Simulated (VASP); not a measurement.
# CdPd (P4/mmm) in VASP: further runs

CdPd is run at these levels: PBEsol; tasks: single point.

Everything below comes from runs of VASP 6.6.1. Logs are shortened: lines on timing, memory, paths and dates and some standing lists are left out, and cuts for length are marked.

### 1 The cell of the first run

The structure is tetragonal, space group P4/mmm (No. 123). Conventional cell: a = 3.028 Å, b = 3.028 Å, c = 3.558 Å, α = 90.00°, β = 90.00°, γ = 90.00°. Cd (site symmetry 4/mmm) has 8 Pd at 2.78 Å and 6 Cd at 3.03 to 3.56 Å within 3.7 Å. Within 3.7 Å of Pd (site symmetry 4/mmm) lie 8 Cd at 2.78 Å and 6 Pd at 3.03 to 3.56 Å.

### 2 Single point, PBEsol (zz strain of -2 %)

The input, INCAR:

```
  ALGO = Normal
  EDIFF = 1E-6
  ENCUT = 520
  GGA = PS
  ISIF = 2
  ISMEAR = -1
  LASPH = True
  LCHARG = False
  LREAL = False
  LWAVE = False
  NBANDS = 18
  NELM = 60
  PREC = Accurate
  SIGMA = 0.05
```

The input, KPOINTS:

```
k-points
0
Gamma
  11 11 9
```

The input, POSCAR:

```
CdPd
1.0
    3.0276000000      0.0000000000      0.0000000000
    0.0000000000      3.0276000000      0.0000000000
    0.0000000000      0.0000000000      3.5583800000
Cd Pd
1 1
Direct
    0.0000000000      0.0000000000      0.0000000000
    0.5000000000      0.5000000000      0.5000000000
```

Potentials or basis: VASP PAW PBE potentials, release 64 (Cd, Pd).

Command:

```console
$ cat potpaw_PBE.64/Cd/POTCAR potpaw_PBE.64/Pd/POTCAR > POTCAR
$ mpirun -np 1 vasp_std > vasp.out
```

OUTCAR:

```text
EDIFF = 1E-6
   ENCUT = 520
   GGA = PS
   ISIF = 2
   ISMEAR = -1
   LASPH = True
   LREAL = False
   NELM = 60
   PREC = Accurate

 ion  position               nearest neighbor table
   1  0.000  0.000  0.000-   2 2.78   2 2.78   2 2.78   2 2.78   2 2.78   2 2.78   2 2.78   2 2.78

   2  0.500  0.500  0.500-   1 2.78   1 2.78   1 2.78   1 2.78   1 2.78   1 2.78   1 2.78   1 2.78

  LATTYP: Found a simple tetragonal cell.
 ALAT       =     3.0276000000
 C/A-ratio  =     1.1753137799

  Lattice vectors:

 A1 = (   3.0276000000,   0.0000000000,   0.0000000000)
 A2 = (   0.0000000000,   3.0276000000,   0.0000000000)
 A3 = (   0.0000000000,   0.0000000000,   3.5583800000)

Analysis of symmetry for initial positions (statically):
=====================================================================
 Subroutine PRICEL returns:
 Original cell was already a primitive cell.

 Routine SETGRP: Setting up the symmetry group for a
 simple tetragonal supercell.

 Subroutine GETGRP returns: Found 16 space group operations
 (whereof 16 operations were pure point group operations)
 out of a pool of 16 trial point group operations.

The static configuration has the point symmetry D_4h.

Analysis of symmetry for dynamics (positions and initial velocities):
=====================================================================
 Subroutine PRICEL returns:
 Original cell was already a primitive cell.

 Routine SETGRP: Setting up the symmetry group for a
 simple tetragonal supercell.

 Subroutine GETGRP returns: Found 16 space group operations
 (whereof 16 operations were pure point group operations)
 out of a pool of 16 trial point group operations.

The dynamic configuration has the point symmetry D_4h.

 Subroutine INISYM returns: Found 16 space group operations
 (whereof 16 operations are pure point group operations),
 and found     1 'primitive' translations

----------------------------------------------------------------------------------------

                                     Primitive cell

  volume of cell :      32.6174

  direct lattice vectors                    reciprocal lattice vectors
     3.027600000  0.000000000  0.000000000     0.330294623  0.000000000  0.000000000
     0.000000000  3.027600000  0.000000000     0.000000000  0.330294623  0.000000000
     0.000000000  0.000000000  3.558380000     0.000000000  0.000000000  0.281026759

  length of vectors
     3.027600000  3.027600000  3.558380000     0.330294623  0.330294623  0.281026759

  position of ions in fractional coordinates (direct lattice)
     0.000000000  0.000000000  0.000000000
     0.500000000  0.500000000  0.500000000

  ion indices of the primitive-cell ions
   primitive index   ion index
                 1           1
                 2           2

----------------------------------------------------------------------------------------

 KPOINTS: k-points

Automatic generation of k-mesh.
 Grid dimensions read from file:
 generate k-points for:   11   11    9

 Generating k-lattice:

  Cartesian coordinates                     Fractional coordinates (reciprocal lattice)
     0.030026784  0.000000000  0.000000000     0.090909091  0.000000000  0.000000000
     0.000000000  0.030026784  0.000000000     0.000000000  0.090909091  0.000000000
     0.000000000  0.000000000  0.031225195     0.000000000  0.000000000  0.111111111

  Length of vectors
     0.030026784  0.030026784  0.031225195

  Shift w.r.t. Gamma in fractional coordinates (k-lattice)
     0.000000000  0.000000000  0.000000000

 Subroutine IBZKPT returns following result:
 ===========================================

 Found    105 irreducible k-points:

 Following reciprocal coordinates:
            Coordinates               Weight
  0.000000  0.000000  0.000000      1.000000
  0.090909  0.000000  0.000000      4.000000
  0.181818  0.000000  0.000000      4.000000
  0.272727  0.000000  0.000000      4.000000
  0.363636  0.000000  0.000000      4.000000
  0.454545  0.000000  0.000000      4.000000
[... 16 lines left out ...]
  0.090909  0.000000  0.111111      8.000000
  0.181818  0.000000  0.111111      8.000000
 [... further k-points ...]
   k-points           NKPTS =    105   k-points in BZ     NKDIM =    105   number of bands    NBANDS=     18
   number of dos      NEDOS =    301   number of ions     NIONS =      2
   total plane-waves  NPLWV =  16128
   dimension x,y,z NGX =    24 NGY =   24 NGZ =   28
   dimension x,y,z NGXF=    48 NGYF=   48 NGZF=   56
   ions per type =               1   1
   NGX,Y,Z   is equivalent  to a cutoff of  13.18, 13.18, 13.08 a.u.
   NGXF,Y,Z  is equivalent  to a cutoff of  26.36, 26.36, 26.16 a.u.
 SYSTEM =  unknown system
   PREC   = accura    normal or accurate (medium, high low for compatibility)
   ISTART =      0    job   : 0-new  1-cont  2-samecut
   ICHARG =      2    charge: 1-file 2-atom 10-const
   ISPIN  =      1    spin polarized calculation?
   LNONCOLLINEAR =      F non collinear calculations
   LSORBIT =      F    spin-orbit coupling
   LASPH  =      T    aspherical Exc in radial PAW
   ENCUT  =  520.0 eV  38.22 Ry    6.18 a.u.   5.63  5.63  6.62*2*pi/ulx,y,z
   NELM   =     60;   NELMIN=  2; NELMDL= -5     # of ELM steps
   EDIFF  = 0.1E-05   stopping-criterion for ELM
   LREAL  =      F    real-space projection
   EDIFFG = 0.1E-04   stopping-criterion for IOM
   NSW    =      0    number of steps for IOM
   IBRION =     -1    ionic relax: 0-MD 1-quasi-New 2-CG
   NFREE  =      0    steps in history (QN), initial steepest desc. (CG)
   ISIF   =      2    stress and relaxation
   ISYM   =      2    0-nonsym 1-usesym 2-fastsym
   POTIM  = 0.5000    time-step for ionic-motion
   TEBEG  =    0.0;   TEEND  =   0.0 temperature during run
   PSTRESS=    0.0 pullay stress
   NELECT =      22.0000    total number of electrons
   NUPDOWN=      -1.0000    fix difference up-down
   EMIN   =  10.00;   EMAX   =-10.00  energy-range for DOS
   EFERMI =   0.00;   METHOD = LEGACY
   ISMEAR =    -1;   SIGMA  =   0.05  broadening in eV -4-tet -1-fermi 0-gaus
   EFERMI_NEDOS =   21; number of points for ismear=-14 and -15
   IALGO  =     38    algorithm
   IMIX   =      4    mixing-type and parameters
     AMIX     =   0.40;   BMIX     =  1.00
     AMIX_MAG =   1.60;   BMIX_MAG =  1.00
  volume/ion in A,a.u.               =      16.31       110.06
  Fermi-wavevector in a.u.,A,eV,Ry     =   1.435707  2.713094 28.045089  2.061256
  Thomas-Fermi vector in A             =   2.554976
   LORBIT       =      0    0 simple, 1 ext, 2 COOP (PROOUT), +10 PAW based schemes
   GGA     = PS    functional components
   LHFCALC =     F    Hartree Fock is set to
   AEXX    =    0.0000 exact exchange contribution
   IVDW    =     0    specifies the selected vdW correction
   LEPSILON=     F    determine dielectric tensor
   LRPA    =     F    only Hartree local field effects (RPA)
 non-spin polarized calculation
  energy-cutoff  :      520.00
  volume of cell :       32.62
 maximum number of plane-waves:       901
 NGX is ok and might be reduce to    24
   NGX = 11   NGY = 11   NGZ = 13

 number of electron      21.9999990 magnetization

 Free energy of the ion-electron system (eV)
  ---------------------------------------------------
  ext. energy  EPLUGINS =         0.00000000
  ---------------------------------------------------
  free energy    TOTEN  =        -7.98590793 eV

  energy without entropy =       -7.98241697  energy(sigma->0) =       -7.98416245

 E-fermi :   6.4994     XC(G=0): -12.7572

 val. band max:        6.4729804478   @ k =   0.1818   0.0000   0.3333
 cond. band min:       6.5145181444   @ k =   0.2727   0.1818   0.4444
 fundamental gap:      0.0415376966
 Fermi energy:         6.4994368652

 k-point     1 :       0.0000    0.0000    0.0000
  band No.  band energies     occupation
      1      -2.9599      2.00000
      2      -2.8231      2.00000
      3      -2.3452      2.00000
      4      -1.8852      2.00000
      5      -1.8852      2.00000
      6      -1.6418      2.00000
[... 10 lines left out ...]
     17      21.3712      0.00000
     18      23.0547      0.00000

 k-point     2 :       0.0909    0.0000    0.0000
  band No.  band energies     occupation
      1      -2.9130      2.00000
      2      -2.7513      2.00000
      3      -2.2083      2.00000
      4      -1.9166      2.00000
      5      -1.8710      2.00000
      6      -1.6709      2.00000
[... 10 lines left out ...]
     17      22.5378      0.00000
     18      23.1284      0.00000

 k-point     3 :       0.1818    0.0000    0.0000
  band No.  band energies     occupation
      1      -2.8214      2.00000
      2      -2.5609      2.00000
      3      -1.9998      2.00000
      4      -1.8326      2.00000
      5      -1.7566      2.00000
      6      -1.7481      2.00000
[... 10 lines left out ...]
     17      23.0181      0.00000
     18      23.3708      0.00000

 k-point     4 :       0.2727    0.0000    0.0000
  band No.  band energies     occupation
      1      -2.7196      2.00000
      2      -2.3339      2.00000
      3      -2.1066      2.00000
      4      -1.8473      2.00000
      5      -1.7813      2.00000
      6      -0.9711      2.00000
[... 375 lines left out ...]
      4      -1.8822      2.00000
      5      -1.8822      2.00000
      6      -1.6349      2.00000
[... 10 lines left out ...]
     17      21.3327      0.00000
     18      23.1204      0.00000

 k-point    23 :       0.0909    0.0000    0.1111
  band No.  band energies     occupation
      1      -2.8950      2.00000
      2      -2.7111      2.00000
      3      -2.0830      2.00000
      4      -1.8731      2.00000
      5      -1.8588      2.00000
      6      -1.6639      2.00000
[... 10 lines left out ...]
     17      22.4043      0.00000
     18      23.0944      0.00000

 k-point    24 :       0.1818    0.0000    0.1111
  band No.  band energies     occupation
      1      -2.8071      2.00000
      2      -2.5153      2.00000
      3      -2.0823      2.00000
      4      -1.8534      2.00000
      5      -1.7359      2.00000
      6      -1.5102      2.00000
[... 10 lines left out ...]
     17      21.9279      0.00000
     18      23.7328      0.00000

 [... further k-points ...]

------------------------ aborting loop because EDIFF is reached ----------------------------------------

  FORCE on cell =-STRESS in cart. coord.  units (eV):
  Direction    XX          YY          ZZ          XY          YZ          ZX
  --------------------------------------------------------------------------------------
  -------------------------------------------------------------------------------------
  Total        0.3592661      0.3592661      0.7339904      0.0000000      0.0000000      0.0000000
  in kB       17.6472696     17.6472696     36.0538485      0.0000000      0.0000000      0.0000000
  external PRESSURE =      23.7827959 kB  Pullay stress =       0.0000000 kB

 VOLUME and BASIS-vectors are now :
 -----------------------------------------------------------------------------
  energy-cutoff  :      520.00
  volume of cell :       32.62
      direct lattice vectors                 reciprocal lattice vectors
     3.027600000  0.000000000  0.000000000     0.330294623  0.000000000  0.000000000
     0.000000000  3.027600000  0.000000000     0.000000000  0.330294623  0.000000000
     0.000000000  0.000000000  3.558380000     0.000000000  0.000000000  0.281026759

 POSITION                                       TOTAL-FORCE (eV/Angst)
 -----------------------------------------------------------------------------------
      0.00000      0.00000      0.00000         0.000000      0.000000      0.000000
      1.51380      1.51380      1.77919         0.000000      0.000000      0.000000
 -----------------------------------------------------------------------------------
    total drift:                                0.000000      0.000000     -0.000000

  FREE ENERGIE OF THE ION-ELECTRON SYSTEM (eV)
  ---------------------------------------------------
  free  energy   TOTEN  =        -7.9859079300 eV

  energy  without entropy=       -7.9824169704  energy(sigma->0) =       -7.98416245
```

It took 54 s on 1 thread of Intel Xeon 8481C, shared host; peak memory 0.19 GiB.

Results:

| Item | Value |
| --- | --- |
| Free energy | -7.9859 eV |
| Pressure | 2.4 GPa |
| Band gap on the k mesh | zero (bands 11 and 12 overlap by 5.08 eV) |

Stress tensor (GPa, compression positive):
```
1.76 0.00 0.00
0.00 1.76 0.00
0.00 0.00 3.61
```

Levels at points of the mesh, in eV from the Fermi level:
| k point | band 9 | band 10 | band 11 | band 12 | band 13 | band 14 |
| --- | --- | --- | --- | --- | --- | --- |
| (0.00, 0.00, 0.00) | -1.79 | -1.79 | -1.55 | 3.39 | 8.00 | 8.00 |

Caveat: the cell differs from its parent crystal (zz strain of -2 %); the PAW data sets were made with another functional, which shifts forces and pressure a little.

### 3 Single point, PBEsol (15.98 Å³/atom)

This run uses another cell than the first one, of 15.98 Å³/atom.

The input, INCAR:

```
SYSTEM = CdPd
PREC = Accurate ; ENCUT = 520
EDIFF = 1E-7 ; ISMEAR = -1
SIGMA = 0.05 ; LREAL = .FALSE.
LASPH = .TRUE. ; NELM = 60
ALGO = Normal ; ISIF = 2
LWAVE = .FALSE. ; LCHARG = .FALSE.
GGA = PS ; NBANDS = 18
```

The input, KPOINTS:

```
Automatic mesh
0
G
  11 11 9
  0 0 0
```

The input, POSCAR:

```
CdPd
1.0
    2.9866814705      0.0000000000      0.0000000000
    0.0000000000      2.9866814705      0.0000000000
    0.0000000000      0.0000000000      3.5819264168
Cd Pd
1 1
Direct
    0.0000000000      0.0000000000      0.0000000000
    0.5000000000      0.5000000000      0.5000000000
```

Potentials or basis: VASP PAW PBE potentials, release 64 (Cd, Pd).

Command:

```console
$ cat potpaw_PBE.64/Cd/POTCAR potpaw_PBE.64/Pd/POTCAR > POTCAR
$ mpirun -np 1 vasp_std > vasp.out
```

It took 17 s on 1 thread of Intel Xeon 6975P-C (Granite Rapids), shared host; peak memory 0.19 GiB.

It converged, with:

```
Free energy            : -7.9731 eV
Pressure               : 5.7 GPa
Band gap on the k mesh : zero (bands 11 and 12 overlap by 5.27 eV)
```

Stress tensor (GPa, compression positive):
```
5.32 0.00 0.00
0.00 5.32 0.00
0.00 0.00 6.33
```

Levels at points of the mesh, in eV from the Fermi level:
```csv
k point,band 9,band 10,band 11,band 12,band 13,band 14
"(0.00, 0.00, 0.00)",-1.78,-1.78,-1.49,3.12,8.34,8.34
```

Caveat: the cell stands under pressure; the PAW data sets were made with another functional, which shifts forces and pressure a little.

### 4 Single point, PBEsol (zz strain of +1 %)

The input, INCAR:

```
SYSTEM = CdPd
ALGO = Normal ; EDIFF = 1E-6
ENCUT = 520 ; GGA = PS
ISIF = 2 ; ISMEAR = -1
LASPH = .TRUE. ; LCHARG = .FALSE.
LREAL = .FALSE. ; LWAVE = .FALSE.
NBANDS = 18 ; NELM = 80
PREC = Accurate ; SIGMA = 0.05
```

The input, KPOINTS:

```
k-points
0
G
  11 11 9
  0 0 0
```

The input, POSCAR:

```
CdPd
1.0
    3.0276000000      0.0000000000      0.0000000000
    0.0000000000      3.0276000000      0.0000000000
    0.0000000000      0.0000000000      3.6673100000
Cd Pd
1 1
Direct
    0.0000000000      0.0000000000      0.0000000000
    0.5000000000      0.5000000000      0.5000000000
```

Command:

```console
$ cat potpaw_PBE.64/Cd/POTCAR potpaw_PBE.64/Pd/POTCAR > POTCAR
$ mpirun -np 1 vasp_std > vasp.out
```

Wall time 14 s (1 thread of Intel Xeon 8481C, shared host); peak memory 0.19 GiB.

The run converged. Its results:

```yaml
Free_energy: -7.9924 eV
Pressure: -1.8 GPa
Band_gap_on_the_k_mesh: zero (bands 11 and 12 overlap by 4.97 eV)
```

Stress tensor (GPa, compression positive):
```
-1.96  0.00  0.00
 0.00 -1.96  0.00
 0.00  0.00 -1.60
```

Levels at points of the mesh, in eV from the Fermi level:
```csv
k point,band 9,band 10,band 11,band 12,band 13,band 14
"(0.00, 0.00, 0.00)",-1.68,-1.68,-1.39,2.95,8.25,8.25
```

Caveat: the cell differs from its parent crystal (zz strain of +1 %); the PAW data sets were made with another functional, which shifts forces and pressure a little.

### 5 Single point, PBEsol (16.97 Å³/atom)

This run uses another cell than the first one, of 16.97 Å³/atom.

The input, INCAR:

```
  PREC = Accurate
  ENCUT = 520
  EDIFF = 1E-7
  ISMEAR = -1
  SIGMA = 0.05
  LREAL = F
  LASPH = T
  NELM = 60
  ALGO = Normal
  ISIF = 2
  LWAVE = F
  LCHARG = F
  GGA = PS
  NBANDS = 18
```

The input, KPOINTS:

```
Automatic mesh
0
Gamma
  11 11 9
```

The input, POSCAR:

```
CdPd
1.0
    3.0476509155      0.0000000000      0.0000000000
    0.0000000000      3.0476509155      0.0000000000
    0.0000000000      0.0000000000      3.6550470584
Cd Pd
1 1
Direct
    0.0000000000      0.0000000000      0.0000000000
    0.5000000000      0.5000000000      0.5000000000
```

Command:

```console
$ cat potpaw_PBE.64/Cd/POTCAR potpaw_PBE.64/Pd/POTCAR > POTCAR
$ mpirun -np 1 vasp_std > vasp.out
```

It took 29 s on 1 thread of Intel Xeon 8481C, shared host; peak memory 0.19 GiB.

It converged, with:

| Item | Value |
| --- | --- |
| Free energy | -7.9865 eV |
| Pressure | -3.0 GPa |
| Band gap on the k mesh | zero (bands 11 and 12 overlap by 4.90 eV) |

Stress tensor (GPa, compression positive):
```
-3.34  0.00  0.00
 0.00 -3.34  0.00
 0.00  0.00 -2.48
```

Levels at points of the mesh, in eV from the Fermi level:
| k point | band 9 | band 10 | band 11 | band 12 | band 13 | band 14 |
| --- | --- | --- | --- | --- | --- | --- |
| (0.00, 0.00, 0.00) | -1.70 | -1.70 | -1.42 | 3.08 | 8.09 | 8.09 |

Caveat: the cell stands under tension; the PAW data sets were made with another functional, which shifts forces and pressure a little.

### 6 Summary

```csv
cell,gap on the mesh (eV),pressure (GPa)
"a = 3.028, b = 3.028, c = 3.558 Å, 2 atoms",none,2.4
"a = 2.987, b = 2.987, c = 3.582 Å, 2 atoms",none,5.7
"a = 3.028, b = 3.028, c = 3.667 Å, 2 atoms",none,-1.8
"a = 3.048, b = 3.048, c = 3.655 Å, 2 atoms",none,-3.0
```

Alike in all rows: task single point; level PBEsol; potentials or basis VASP PAW PBE potentials, release 64 (Cd, Pd); no spin polarisation; k mesh 11 × 11 × 9; cutoff (eV) 520; smearing fermi-dirac 0.05 eV.

Caveats: the PAW data sets were made with another functional, which shifts forces and pressure a little; the cell stands under pressure (at least some runs); the cell stands under tension (at least some runs).

Total energies depend on the potentials used, so only differences within one code and one set of settings carry meaning.

The gap in the log of VASP goes by the Fermi energy; the results here count the filled bands.